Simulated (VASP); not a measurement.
Wanted: the native input for a VASP 6.6.1 run.

| Quantity | Value |
| --- | --- |
| Task | single point |
| Functional | PBE |
| Potentials or basis | VASP PAW PBE potentials, release 64 (Zr_sv, P) |
| Cutoff | 520 eV |
| k mesh | 2 × 2 × 2 |
| Occupations | fermi-dirac, width 0.1 eV |
| Spin | no spin polarisation |
| Dipole correction | no |
| Further INCAR settings | LREAL = Auto; ALGO = Fast; EDIFF = 1e-06; NBANDS = 99 |

The structure of Zr7P16 (a cell with a defect) lies in POSCAR:

```
Zr7P16
1.0
    6.5338370000      0.0000000000      0.0000000000
    0.0000000000      7.0649820000      0.0000000000
    0.0000000000      0.0000000000      8.7958210000
Zr P
7 16
Direct
    0.2708514155      0.1242638693      0.1600994381
    0.2209827089      0.3771628859      0.6640082830
    0.7156508496      0.3779058460      0.8357907693
    0.2910302170      0.6143654718      0.1570257057
    0.2131592814      0.8784070504      0.6643710689
    0.8138040481      0.7369732860      0.3415526532
    0.7185779198      0.8791057076      0.8388141368
    0.8893317969      0.1306675657      0.6438086905
    0.6032727783      0.3559881681      0.1358843023
    0.3930950527      0.1291067691      0.8575739547
    0.1235886356      0.3789450561      0.3594663875
    0.8581392526      0.1336422372      0.0616591675
    0.6245238441      0.3646450904      0.5344508489
    0.3958655534      0.1360102545      0.4589045184
    0.0957070095      0.3694015073      0.9629840125
    0.8947563277      0.6293411646      0.6394388881
    0.5839161583      0.8838860453      0.1279393930
    0.3909199143      0.6298863890      0.8549461159
    0.1683926305      0.8664997306      0.3585593659
    0.8836877933      0.6260444825      0.0490129347
    0.5942658196      0.8878392047      0.5511118291
    0.3959847789      0.6184645623      0.4589161148
    0.1035402322      0.8626053117      0.9613710875
```

These files were run (other wordings do the same):

INCAR

```
ALGO     = Fast           # electronic algorithm
EDIFF    = 1E-6           # SCF threshold, eV
ENCUT    = 520            # plane-wave cutoff, eV
GGA      = PE             # functional
ISIF     = 2              # what is computed and relaxed
ISMEAR   = -1             # smearing method
LASPH    = T              # aspherical terms in the spheres
LCHARG   = F              # write CHGCAR
LREAL    = Auto         
LWAVE    = F              # write WAVECAR
NBANDS   = 99             # bands
NELM     = 100            # most SCF steps
PREC     = Accurate       # precision mode
SIGMA    = 0.1            # smearing width, eV
```

KPOINTS

```
k-points
0
Gamma
  2 2 2
```

Potentials or basis: VASP PAW PBE potentials, release 64 (Zr_sv, P).

Command:

```sh
$ cat potpaw_PBE.64/Zr_sv/POTCAR potpaw_PBE.64/P/POTCAR > POTCAR
$ mpirun -np 1 vasp_std > vasp.out
```

It gave:

| Item | Value |
| --- | --- |
| Pressure | -1.0 GPa |
| Largest force | 2.539 eV/Å |
| Band gap on the k mesh | none (metal or under the smearing width) |

Caveat: the k mesh is coarse (spacing up to 0.48 Å⁻¹), so the values aren't converged.

It took 9.2 min on 1 thread of AMD EPYC 9R45 96-Core Processor (Zen 5), with other jobs on the host, peak memory 0.51 GiB.
